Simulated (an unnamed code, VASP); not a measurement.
# SnS2 (Berndtite-2T) in two plane-wave programs, part 2 of 2

Aim: how closely do two programs agree when they are given the same cell, functional and k mesh? The cell is taken from a series of VASP runs on this material, whose earlier steps may have relaxed, scaled or displaced it; both programs get it as it stands.

VASP 6.6.1 and the unnamed code.

So far. Step 2 (VASP: single point, PBE with D3(BJ)): The run ends at a pressure of 0.03 GPa, with forces up to 0.0039 eV/Å. Step 3 (unnamed code: single point, PBE with D3(BJ)): The run ends at a pressure of 0.13 GPa, with forces up to 0.0021 eV/Å.

## 6. VASP: band structure, PBE with D3(BJ)

Level of this step: PBE with D3(BJ); plane waves and PAW (Sn_d, S) (VASP).

The same cell, functional, mesh and smearing now go to VASP, with its own data sets and cutoff.

File INCAR:

```
SYSTEM = SnS2
PREC = Accurate
ENCUT = 400
EDIFF = 1E-06
NELM = 100
ISMEAR = 0
SIGMA = 0.05
LREAL = .FALSE.
ALGO = Normal
GGA = PE
IVDW = 12
NBANDS = 26
LORBIT = 11
LWAVE = .FALSE.
LCHARG = .FALSE.
KPAR = 2
```

File POSCAR:

```
SnS2
1.0
    3.6656858516      0.0000000000      0.0000000000
   -1.8328429258      3.1745770698      0.0000000000
    0.0000000000      0.0000000000      5.8070659401
Sn S
1 2
Direct
    0.0000000000      0.0000000000      0.0000000000
    0.3333333333      0.6666666667      0.2547193894
    0.6666666667      0.3333333333      0.7452806106
```

File KPOINTS:

```
Automatic mesh
0
Gamma
8 8 5
0 0 0
```

File KPOINTS_OPT:

```
Line mode
16
Line-mode
Reciprocal
  0.00000000   0.00000000   0.00000000 GAMMA
  0.50000000   0.00000000   0.00000000 M

  0.50000000   0.00000000   0.00000000 M
  0.33333333   0.33333333   0.00000000 K

  0.33333333   0.33333333   0.00000000 K
  0.00000000   0.00000000   0.00000000 GAMMA

  0.00000000   0.00000000   0.00000000 GAMMA
  0.00000000   0.00000000   0.50000000 A

  0.00000000   0.00000000   0.50000000 A
  0.50000000   0.00000000   0.50000000 L

  0.50000000   0.00000000   0.50000000 L
  0.33333333   0.33333333   0.50000000 H

  0.33333333   0.33333333   0.50000000 H
  0.00000000   0.00000000   0.50000000 A

  0.50000000   0.00000000   0.50000000 L
  0.50000000   0.00000000   0.00000000 M

  0.33333333   0.33333333   0.00000000 K
  0.33333333   0.33333333   0.50000000 H
```

The projector-augmented-wave data sets are Sn_d and S (PBE family, release 64).

On the command line:

```console
> mpirun -np 2 vasp_std
```

Numbers of over 12 decimals in the logs are rounded to 6 here.

The log of the run:

```text
[banner, memory and clock lines left out]
running    2 mpi-ranks, on    1 nodes
[...]
LDA part: xc-table for (Slater+PW92), standard interpolation
 POSCAR, INCAR and KPOINTS ok, starting setup
[...]
entering main loop
       N       E                     dE             d eps       ncg     rms          rms(c)
DAV:   1     0.192012324577E+03    0.19201E+03   -0.10077E+04  2268   0.101E+03
DAV:   2     0.995507370238E+01   -0.18206E+03   -0.16997E+03  2282   0.316E+02
DAV:   3    -0.128652596826E+02   -0.22820E+02   -0.22465E+02  2544   0.921E+01
DAV:   4    -0.136308012504E+02   -0.76554E+00   -0.76441E+00  2540   0.182E+01
[...]
DAV:  10    -0.131477994649E+02    0.33473E-05   -0.28024E-04  2688   0.892E-02    0.630E-02
DAV:  11    -0.131478526105E+02   -0.53146E-04   -0.66160E-05  2308   0.424E-02    0.187E-02
DAV:  12    -0.131478525158E+02    0.94731E-07   -0.28181E-06  2606   0.949E-03
   1 F= -.14134257E+02 E0= -.14134257E+02  d E =-.370171E-20
 Start KPOINTS_OPT (optional k-point list driver)
k-point batch [1-40\144]
       N       E                     dE             ncg
DAV:   1     0.156962587217E+04   -0.22540E+05     2302
DAV:   2    -0.564458911664E+04   -0.72142E+04     2226
DAV:   3    -0.657355864577E+04   -0.92897E+03     2568
DAV:   4    -0.660502764650E+04   -0.31469E+02     2572
DAV:   5    -0.660584462446E+04   -0.81698E+00     2878
DAV:   6    -0.660586739307E+04   -0.22769E-01     2636
DAV:   7    -0.660586876575E+04   -0.13727E-02     3228
DAV:   8    -0.660586877720E+04   -0.11446E-04     2296
DAV:   9    -0.660586877779E+04   -0.59157E-06     2086
[...]
k-point batch [121-144\144]
       N       E                     dE             ncg
DAV:   1     0.951408504798E+04   -0.19422E+05     1344
DAV:   2     0.512346519717E+04   -0.43906E+04     1388
DAV:   3     0.457029898838E+04   -0.55317E+03     1542
DAV:   4     0.455148526264E+04   -0.18814E+02     1536
DAV:   5     0.455096787978E+04   -0.51738E+00     1770
DAV:   6     0.455095535483E+04   -0.12525E-01     1566
DAV:   7     0.455095469100E+04   -0.66383E-03     1924
DAV:   8     0.455095468614E+04   -0.48564E-05     1330
DAV:   9     0.455095468581E+04   -0.33534E-06     1204
```

OUTCAR, selected parts (step 6):

```text
 Edisp (eV)   -0.98640

  Total       0.02666     0.02666    -0.01950     0.00000     0.00000     0.00000
  in kB       0.63198     0.63198    -0.46243     0.00000     0.00000     0.00000
  external pressure =        0.27 kB  Pullay stress =        0.00 kB

 POSITION                                       TOTAL-FORCE (eV/Angst)
 -----------------------------------------------------------------------------------
      0.00000      0.00000      0.00000         0.000000      0.000000      0.000000
     -0.00000      2.11638      1.47917        -0.000000      0.000000     -0.003649
      1.83284      1.05819      4.32789         0.000000     -0.000000      0.003649
 -----------------------------------------------------------------------------------
    total drift:                               -0.000000      0.000000      0.000000

  FREE ENERGIE OF THE ION-ELECTRON SYSTEM (eV)
  ---------------------------------------------------
  free  energy   TOTEN  =       -14.1342569775 eV

  energy  without entropy=      -14.1342569775  energy(sigma->0) =      -14.13425698

[... 1 part as in an earlier step ...]

[... 2 further parts left out ...]
[key lines of the parts left out:]
E-fermi :   5.1608
```

The run ends at a pressure of 0.03 GPa, with forces up to 0.0036 eV/Å.

## 7. Differences

Compared:

```tsv
quantity	unnamed code	VASP	difference
pressure (GPa)	0.13	0.03	+0.10
gap over the path points (eV)	1.280	1.286	-0.006
```

Levels at points of the path, from each program's valence-band top (eV; 4 filled, then empty):

```tsv
k (reciprocal lattice)	unnamed code	VASP
0.000 0.000 0.000	-0.74 -0.51 -0.51 -0.01 1.71 3.51 5.30	-0.73 -0.50 -0.50 -0.01 1.73 3.52 5.32
0.133 0.000 0.000	-1.33 -1.19 -0.26 -0.03 2.56 4.23 5.07	-1.32 -1.18 -0.25 -0.03 2.58 4.25 5.09
0.300 0.000 0.000	-2.64 -2.19 -0.42 -0.28 2.17 4.56 5.99	-2.63 -2.18 -0.42 -0.27 2.18 4.58 6.01
0.467 0.000 0.000	-2.89 -2.62 -1.16 -0.38 1.63 4.34 5.79	-2.89 -2.61 -1.16 -0.37 1.64 4.36 5.81
0.467 0.067 0.000	-2.85 -2.77 -1.20 -0.58 1.72 4.59 5.62	-2.85 -2.76 -1.20 -0.57 1.73 4.61 5.64
0.411 0.178 0.000	-3.27 -2.80 -1.36 -1.25 1.91 5.76 6.03	-3.26 -2.80 -1.35 -1.25 1.92 5.78 6.05
0.356 0.289 0.000	-3.56 -3.10 -1.67 -1.45 1.81 6.76 6.78	-3.55 -3.10 -1.67 -1.45 1.81 6.78 6.80
0.289 0.289 0.000	-3.50 -2.85 -1.82 -1.23 1.88 6.64 6.73	-3.50 -2.85 -1.82 -1.23 1.88 6.67 6.75
0.178 0.178 0.000	-3.46 -1.48 -1.37 -0.29 2.51 5.70 5.72	-3.46 -1.47 -1.36 -0.29 2.52 5.72 5.74
0.067 0.067 0.000	-1.54 -0.61 -0.52 0.00 2.45 4.20 4.95	-1.53 -0.60 -0.51 0.00 2.46 4.21 4.97
```

At this near-relaxed geometry the largest component of a force difference is 6 meV/Å. Among the levels compared at these points, filled levels agree within 11 meV and empty ones within 29 meV. The unnamed code's pressure holds a Pulay correction of 0.04 GPa; VASP's holds none.

## 8. Results

```
difference in gap on the k mesh (single point, PBE with D3(BJ))          : -0.0066 eV
difference in gap over the path points (band structure, PBE with D3(BJ)) : -0.0056 eV
```

The difference in gap on the k mesh is -0.0066 eV (single point, PBE with D3(BJ)), within the 0.08 eV picked in this series as the mark of a large difference. How closely two codes agree says nothing of how well the functional describes the real material.

[Lines on the potential files, build, host, timing and source positions are cut from VASP's logs without a mark.]

[Logs are printed without paths, hosts, clocks, repeated set-up lines and the standing remarks that a program may print on its own settings, such as how far it seeks lower states.]

[Hosts, paths, dates, database ids (printed as entryN), source tags and the programs' standing remarks are cut or masked in the printed files.]
